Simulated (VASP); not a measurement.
# ScIr2 (Fd-3m) in VASP: further runs, part 2 of 2

VASP 6.6.1. The steps go on from the part before.

### 5 Single point, PBEsol

This run uses another cell than the first one, of 16.53 Å³/atom, 1.064 times its volume.

File INCAR:

```
ALGO = Normal
EDIFF = 1E-6
ENCUT = 520
GGA = PS
ISIF = 2
ISMEAR = 0
LASPH = T
LCHARG = F
LREAL = F
LWAVE = F
NBANDS = 38
NELM = 60
PREC = Accurate
SIGMA = 0.1
```

File KPOINTS:

```
k-points
0
Gamma
  6 6 6
```

File POSCAR:

```
ScIr2
1.0
    0.0000000000      3.6740000000      3.6740000000
    3.6740000000      0.0000000000      3.6740000000
    3.6740000000      3.6740000000      0.0000000000
Sc Ir
2 4
Direct
    0.0000000000      0.0000000000      0.0000000000
    0.2500000000      0.2500000000      0.2500000000
    0.6250000000      0.6250000000      0.6250000000
    0.1250000000      0.6250000000      0.6250000000
    0.6250000000      0.6250000000      0.1250000000
    0.6250000000      0.1250000000      0.6250000000
```

Potentials or basis: VASP PAW PBE potentials, release 64 (Sc_sv, Ir).

The run is started by

```sh
> cat potpaw_PBE.64/Sc_sv/POTCAR potpaw_PBE.64/Ir/POTCAR > POTCAR
> mpirun -np 1 vasp_std > vasp.out
```

OUTCAR:

```text
EDIFF = 1E-6
   ENCUT = 520
   GGA = PS
   ISIF = 2
   ISMEAR = 0
   LASPH = T
   LREAL = F
   NELM = 60
   PREC = Accurate

 ion  position               nearest neighbor table
   1  0.000  0.000  0.000-   3 3.05   5 3.05   6 3.05   3 3.05   4 3.05   5 3.05   3 3.05   4 3.05
                             6 3.05   4 3.05   5 3.05   6 3.05   2 3.18   2 3.18   2 3.18   2 3.18
   2  0.250  0.250  0.250-   4 3.05   5 3.05   6 3.05   3 3.05   4 3.05   6 3.05   3 3.05   4 3.05
                             5 3.05   3 3.05   5 3.05   6 3.05   1 3.18   1 3.18   1 3.18   1 3.18
   3  0.625  0.625  0.625-   4 2.60   5 2.60   6 2.60   5 2.60   6 2.60   4 2.60   1 3.05   2 3.05
                             1 3.05   2 3.05   1 3.05   2 3.05
   4  0.125  0.625  0.625-   3 2.60   5 2.60   6 2.60   3 2.60   5 2.60   6 2.60   2 3.05   1 3.05
                             1 3.05   2 3.05   2 3.05   1 3.05
   5  0.625  0.625  0.125-   3 2.60   3 2.60   4 2.60   6 2.60   6 2.60   4 2.60   1 3.05   2 3.05
                             1 3.05   2 3.05   1 3.05   2 3.05
   6  0.625  0.125  0.625-   3 2.60   5 2.60   3 2.60   4 2.60   5 2.60   4 2.60   2 3.05   1 3.05
                             2 3.05   2 3.05   1 3.05   1 3.05

  LATTYP: Found a face centered cubic cell.
 ALAT       =     7.3480000000

  Lattice vectors:

 A1 = (   0.0000000000,   3.6740000000,   3.6740000000)
 A2 = (   3.6740000000,   0.0000000000,   3.6740000000)
 A3 = (   3.6740000000,   3.6740000000,   0.0000000000)

Analysis of symmetry for initial positions (statically):
=====================================================================
 Subroutine PRICEL returns:
 Original cell was already a primitive cell.

 Routine SETGRP: Setting up the symmetry group for a
 face centered cubic supercell.

 Subroutine GETGRP returns: Found 48 space group operations
 (whereof 24 operations were pure point group operations)
 out of a pool of 48 trial point group operations.

The static configuration has the point symmetry T_d .
 The point group associated with its full space group is O_h .

Analysis of symmetry for dynamics (positions and initial velocities):
=====================================================================
 Subroutine PRICEL returns:
 Original cell was already a primitive cell.

 Routine SETGRP: Setting up the symmetry group for a
 face centered cubic supercell.

 Subroutine GETGRP returns: Found 48 space group operations
 (whereof 24 operations were pure point group operations)
 out of a pool of 48 trial point group operations.

The dynamic configuration has the point symmetry T_d .
 The point group associated with its full space group is O_h .

 Subroutine INISYM returns: Found 48 space group operations
 (whereof 24 operations are pure point group operations),
 and found     1 'primitive' translations

----------------------------------------------------------------------------------------

                                     Primitive cell

  volume of cell :      99.1853

  direct lattice vectors                    reciprocal lattice vectors
     0.000000000  3.674000000  3.674000000    -0.136091453  0.136091453  0.136091453
     3.674000000  0.000000000  3.674000000     0.136091453 -0.136091453  0.136091453
     3.674000000  3.674000000  0.000000000     0.136091453  0.136091453 -0.136091453

  length of vectors
[... 51 lines left out ...]
  0.166667  0.166667  0.000000      6.000000
  0.333333  0.166667  0.000000     24.000000
[... 8 lines left out ...]
 -0.333333  0.333333  0.166667     24.000000
 -0.333333  0.500000  0.166667     12.000000
   k-points           NKPTS =     16   k-points in BZ     NKDIM =     16   number of bands    NBANDS=     38
   number of dos      NEDOS =    301   number of ions     NIONS =      6
   total plane-waves  NPLWV =  64000
   dimension x,y,z NGX =    40 NGY =   40 NGZ =   40
   dimension x,y,z NGXF=    80 NGYF=   80 NGZF=   80
   ions per type =               2   4
   NGX,Y,Z   is equivalent  to a cutoff of  12.80, 12.80, 12.80 a.u.
   NGXF,Y,Z  is equivalent  to a cutoff of  25.60, 25.60, 25.60 a.u.
 SYSTEM =  unknown system
   PREC   = accura    normal or accurate (medium, high low for compatibility)
   ISTART =      0    job   : 0-new  1-cont  2-samecut
   ICHARG =      2    charge: 1-file 2-atom 10-const
   ISPIN  =      1    spin polarized calculation?
   LNONCOLLINEAR =      F non collinear calculations
   LSORBIT =      F    spin-orbit coupling
   LASPH  =      T    aspherical Exc in radial PAW
   ENCUT  =  520.0 eV  38.22 Ry    6.18 a.u.   9.66  9.66  9.66*2*pi/ulx,y,z
   NELM   =     60;   NELMIN=  2; NELMDL= -5     # of ELM steps
   EDIFF  = 0.1E-05   stopping-criterion for ELM
   LREAL  =      F    real-space projection
   EDIFFG = 0.1E-04   stopping-criterion for IOM
   NSW    =      0    number of steps for IOM
   IBRION =     -1    ionic relax: 0-MD 1-quasi-New 2-CG
   NFREE  =      0    steps in history (QN), initial steepest desc. (CG)
   ISIF   =      2    stress and relaxation
   ISYM   =      2    0-nonsym 1-usesym 2-fastsym
   POTIM  = 0.5000    time-step for ionic-motion
   TEBEG  =    0.0;   TEEND  =   0.0 temperature during run
   PSTRESS=    0.0 pullay stress
   NELECT =      58.0000    total number of electrons
   NUPDOWN=      -1.0000    fix difference up-down
   EMIN   =  10.00;   EMAX   =-10.00  energy-range for DOS
   EFERMI =   0.00;   METHOD = LEGACY
   ISMEAR =     0;   SIGMA  =   0.10  broadening in eV -4-tet -1-fermi 0-gaus
   EFERMI_NEDOS =   21; number of points for ismear=-14 and -15
   IALGO  =     38    algorithm
   IMIX   =      4    mixing-type and parameters
     AMIX     =   0.40;   BMIX     =  1.00
     AMIX_MAG =   1.60;   BMIX_MAG =  1.00
  volume/ion in A,a.u.               =      16.53       111.56
  Fermi-wavevector in a.u.,A,eV,Ry     =   1.368994  2.587024 25.499301  1.874146
  Thomas-Fermi vector in A             =   2.494909
   LORBIT       =      0    0 simple, 1 ext, 2 COOP (PROOUT), +10 PAW based schemes
   GGA     = PS    functional components
   LHFCALC =     F    Hartree Fock is set to
   AEXX    =    0.0000 exact exchange contribution
   IVDW    =     0    specifies the selected vdW correction
   LEPSILON=     F    determine dielectric tensor
   LRPA    =     F    only Hartree local field effects (RPA)
 non-spin polarized calculation
 Gauss-broadening in eV      SIGMA  =   0.10
  energy-cutoff  :      520.00
  volume of cell :       99.19
 maximum number of plane-waves:      2698
 NGX is ok and might be reduce to    40
   NGX = 19   NGY = 19   NGZ = 19

 number of electron      58.0000004 magnetization

 Free energy of the ion-electron system (eV)
  ---------------------------------------------------
  ext. energy  EPLUGINS =         0.00000000
  ---------------------------------------------------
  free energy    TOTEN  =       -56.86139863 eV

  energy without entropy =      -56.83448397  energy(sigma->0) =      -56.84794130

 E-fermi :   7.5222     XC(G=0): -12.6135

 val. band max:        7.4935970718   @ k =   0.1667   0.1667   0.0000
 cond. band min:       7.5227234334   @ k =  -0.1667   0.1667   0.0000
 fundamental gap:      0.0291263616
 Fermi energy:         7.5222261394

 k-point     1 :       0.0000    0.0000    0.0000
  band No.  band energies     occupation
      1     -41.9412      2.00000
      2     -41.8856      2.00000
      3     -20.7087      2.00000
      4     -20.7087      2.00000
      5     -20.7087      2.00000
      6     -20.5630      2.00000
[... 645 lines left out ...]
     37      10.4486      0.00000
     38      10.4825      0.00000

------------------------ aborting loop because EDIFF is reached ----------------------------------------

  FORCE on cell =-STRESS in cart. coord.  units (eV):
  Direction    XX          YY          ZZ          XY          YZ          ZX
  --------------------------------------------------------------------------------------
  -------------------------------------------------------------------------------------
  Total       -1.0518433     -1.0518433     -1.0518433      0.0000000      0.0000000      0.0000000
  in kB      -16.9908137    -16.9908137    -16.9908137      0.0000000      0.0000000      0.0000000
  external PRESSURE =     -16.9908137 kB  Pullay stress =       0.0000000 kB

 VOLUME and BASIS-vectors are now :
 -----------------------------------------------------------------------------
  energy-cutoff  :      520.00
  volume of cell :       99.19
      direct lattice vectors                 reciprocal lattice vectors
     0.000000000  3.674000000  3.674000000    -0.136091453  0.136091453  0.136091453
     3.674000000  0.000000000  3.674000000     0.136091453 -0.136091453  0.136091453
     3.674000000  3.674000000  0.000000000     0.136091453  0.136091453 -0.136091453

 POSITION                                       TOTAL-FORCE (eV/Angst)
 -----------------------------------------------------------------------------------
      0.00000      0.00000      0.00000         0.000000      0.000000      0.000000
      1.83700      1.83700      1.83700        -0.000000     -0.000000     -0.000000
      4.59250      4.59250      4.59250        -0.000000     -0.000000      0.000000
      4.59250      2.75550      2.75550        -0.000000     -0.000000      0.000000
      2.75550      2.75550      4.59250        -0.000000     -0.000000      0.000000
      2.75550      4.59250      2.75550        -0.000000     -0.000000      0.000000
 -----------------------------------------------------------------------------------
    total drift:                                0.000000      0.000000      0.000000

  FREE ENERGIE OF THE ION-ELECTRON SYSTEM (eV)
  ---------------------------------------------------
  free  energy   TOTEN  =       -56.8613986316 eV

  energy  without entropy=      -56.8344839672  energy(sigma->0) =      -56.84794130
```

OSZICAR:

```text
N       E                     dE             d eps       ncg     rms          rms(c)
DAV:   1     0.741295792585E+03    0.74130E+03   -0.25313E+04  1224   0.161E+03
DAV:   2     0.192746309514E+02   -0.72202E+03   -0.70555E+03  1216   0.542E+02
DAV:   3    -0.554660880061E+02   -0.74741E+02   -0.70203E+02  1936   0.172E+02
DAV:   4    -0.611054146782E+02   -0.56393E+01   -0.54392E+01  2024   0.545E+01
DAV:   5    -0.612379065852E+02   -0.13249E+00   -0.13059E+00  1798   0.749E+00    0.292E+01
DAV:   6    -0.575988575820E+02    0.36390E+01   -0.64820E+00  1886   0.235E+01    0.116E+01
DAV:   7    -0.569345234158E+02    0.66433E+00   -0.27783E+00  1682   0.131E+01    0.221E+00
DAV:   8    -0.568902401457E+02    0.44283E-01   -0.57691E-01  2024   0.674E+00    0.144E+00
DAV:   9    -0.568660284995E+02    0.24212E-01   -0.11817E-01  2016   0.362E+00    0.585E-01
DAV:  10    -0.568614662636E+02    0.45622E-02   -0.19794E-02  2136   0.127E+00    0.856E-02
DAV:  11    -0.568613849036E+02    0.81360E-04   -0.67953E-04  1896   0.233E-01    0.453E-02
DAV:  12    -0.568614027918E+02   -0.17888E-04   -0.10246E-04  1800   0.588E-02    0.219E-02
DAV:  13    -0.568613993447E+02    0.34471E-05   -0.25456E-05  1776   0.460E-02    0.671E-03
DAV:  14    -0.568613986316E+02    0.71312E-06   -0.65635E-07   904   0.855E-03
   1 F= -.56861399E+02 E0= -.56847941E+02  d E =-.269147E-01
```

stdout:

```text
POSCAR found type information on POSCAR ScIr
 POSCAR found :  2 types and       6 ions
 scaLAPACK will be used
 -----------------------------------------------------------------------------
|                                                                             |
|                                                                             |
|     You enforced a specific xc type in the INCAR file but a different       |
|     I HOPE YOU KNOW WHAT YOU ARE DOING!                                     |
|                                                                             |
 -----------------------------------------------------------------------------

 LDA part: xc-table for (Slater+PW92), standard interpolation
 POSCAR, INCAR and KPOINTS ok, starting setup
 FFT: planning ... GRIDC
 FFT: planning ... GRID_SOFT
 FFT: planning ... GRID
 WAVECAR not read
 entering main loop
```

Run time: 2.1 min. Hardware: 1 thread of AMD EPYC 7R13, shared host; peak memory 0.23 GiB.

What came out:

```
Free energy            : -56.8614 eV
Pressure               : -1.7 GPa
Band gap on the k mesh : zero (band 29 reaches 7.59 eV, above the bottom of band 30 at 6.99 eV)
```

Levels at points of the mesh, in eV from the Fermi level:
```tsv
k point	band 26	band 27	band 28	band 29	band 30	band 31	band 32	band 33
(0.00, 0.00, 0.00)	-0.59	-0.55	-0.55	-0.30	-0.30	-0.30	1.24	2.04
(0.50, 0.00, 0.00)	-0.82	-0.72	-0.27	-0.27	0.87	0.87	1.02	1.02
(0.50, 0.50, 0.00)	-2.64	-0.67	-0.67	-0.53	-0.53	0.45	0.45	1.88
```

Caveat: the PAW data sets were made with another functional, which shifts forces and pressure a little; spin-orbit coupling is left out, which moves the levels of the heavy elements.

### 6 The runs side by side

| cell | gap on the mesh (eV) | pressure (GPa) |
| --- | --- | --- |
| a = 5.090 Å, angles 60.0°, 6 atoms | none | 14.8 |
| a = 5.126 Å, angles 60.0°, 6 atoms | none | 8.7 |
| a = 5.161 Å, angles 60.0°, 6 atoms | none | 3.2 |
| a = 5.196 Å, angles 60.0°, 6 atoms | none | -1.7 |

Alike in all rows: task single point; level PBEsol; potentials or basis VASP PAW PBE potentials, release 64 (Sc_sv, Ir); no spin polarisation; k mesh 6 × 6 × 6; cutoff (eV) 520; smearing gaussian 0.1 eV.

Caveats: the PAW data sets were made with another functional, which shifts forces and pressure a little; spin-orbit coupling is left out, which moves the levels of the heavy elements.

Total energies depend on the potentials used, so only differences within one code and one set of settings carry meaning.
